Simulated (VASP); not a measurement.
Here is a VASP 6.6.1 calculation.

INCAR

```
PREC = Accurate
ENCUT = 520
EDIFF = 1E-6
ISMEAR = 0
SIGMA = 0.02
LREAL = F
LASPH = T
NELM = 100
ALGO = Normal
ISIF = 2
LWAVE = F
LCHARG = F
GGA = PS
NBANDS = 16
```

The input KPOINTS:

```
regular mesh
0
Gamma
  9 9 6
```

File POSCAR:

```
MgAl2C2
1.0
    3.3753069593      0.0000000000      0.0000000000
   -1.6876534797      2.9231015723      0.0000000000
    0.0000000000      0.0000000000      5.7734328407
Mg Al C
1 2 2
Direct
    0.0000000000      0.0000000000      0.0000000000
    0.3333333333      0.6666666667      0.3499674774
    0.6666666667      0.3333333333      0.6500325226
    0.3333333333      0.6666666667      0.7306937566
    0.6666666667      0.3333333333      0.2693062434
```

Potentials or basis: VASP PAW PBE potentials, release 64 (Mg, Al, C).

Launch:

```console
$ cat potpaw_PBE.64/Mg/POTCAR potpaw_PBE.64/Al/POTCAR potpaw_PBE.64/C/POTCAR > POTCAR
$ mpirun -np 1 vasp_std > vasp.out
```

Question: Estimate the band gap on the k mesh.

Answer: 1.69 eV, indirect (least direct gap 2.92 eV).

Question: Estimate the pressure.

Answer: 0.0 GPa.

Stress tensor (GPa, compression positive):
```
 0.06  0.00  0.00
 0.00  0.06  0.00
 0.00  0.00 -0.07
```

Caveat: the PAW data sets were made with another functional, which shifts forces and pressure a little; an odd mesh through Γ misses points on the zone boundary, where band edges often lie. PBEsol gaps usually lie below the measured ones, often by a third to a half.

Cost: the PBEsol single point behind this (5 atoms in its input) took 24 s (wall time) on one MPI rank of Intel Xeon 6975P-C (Granite Rapids). The host was shared with other jobs.
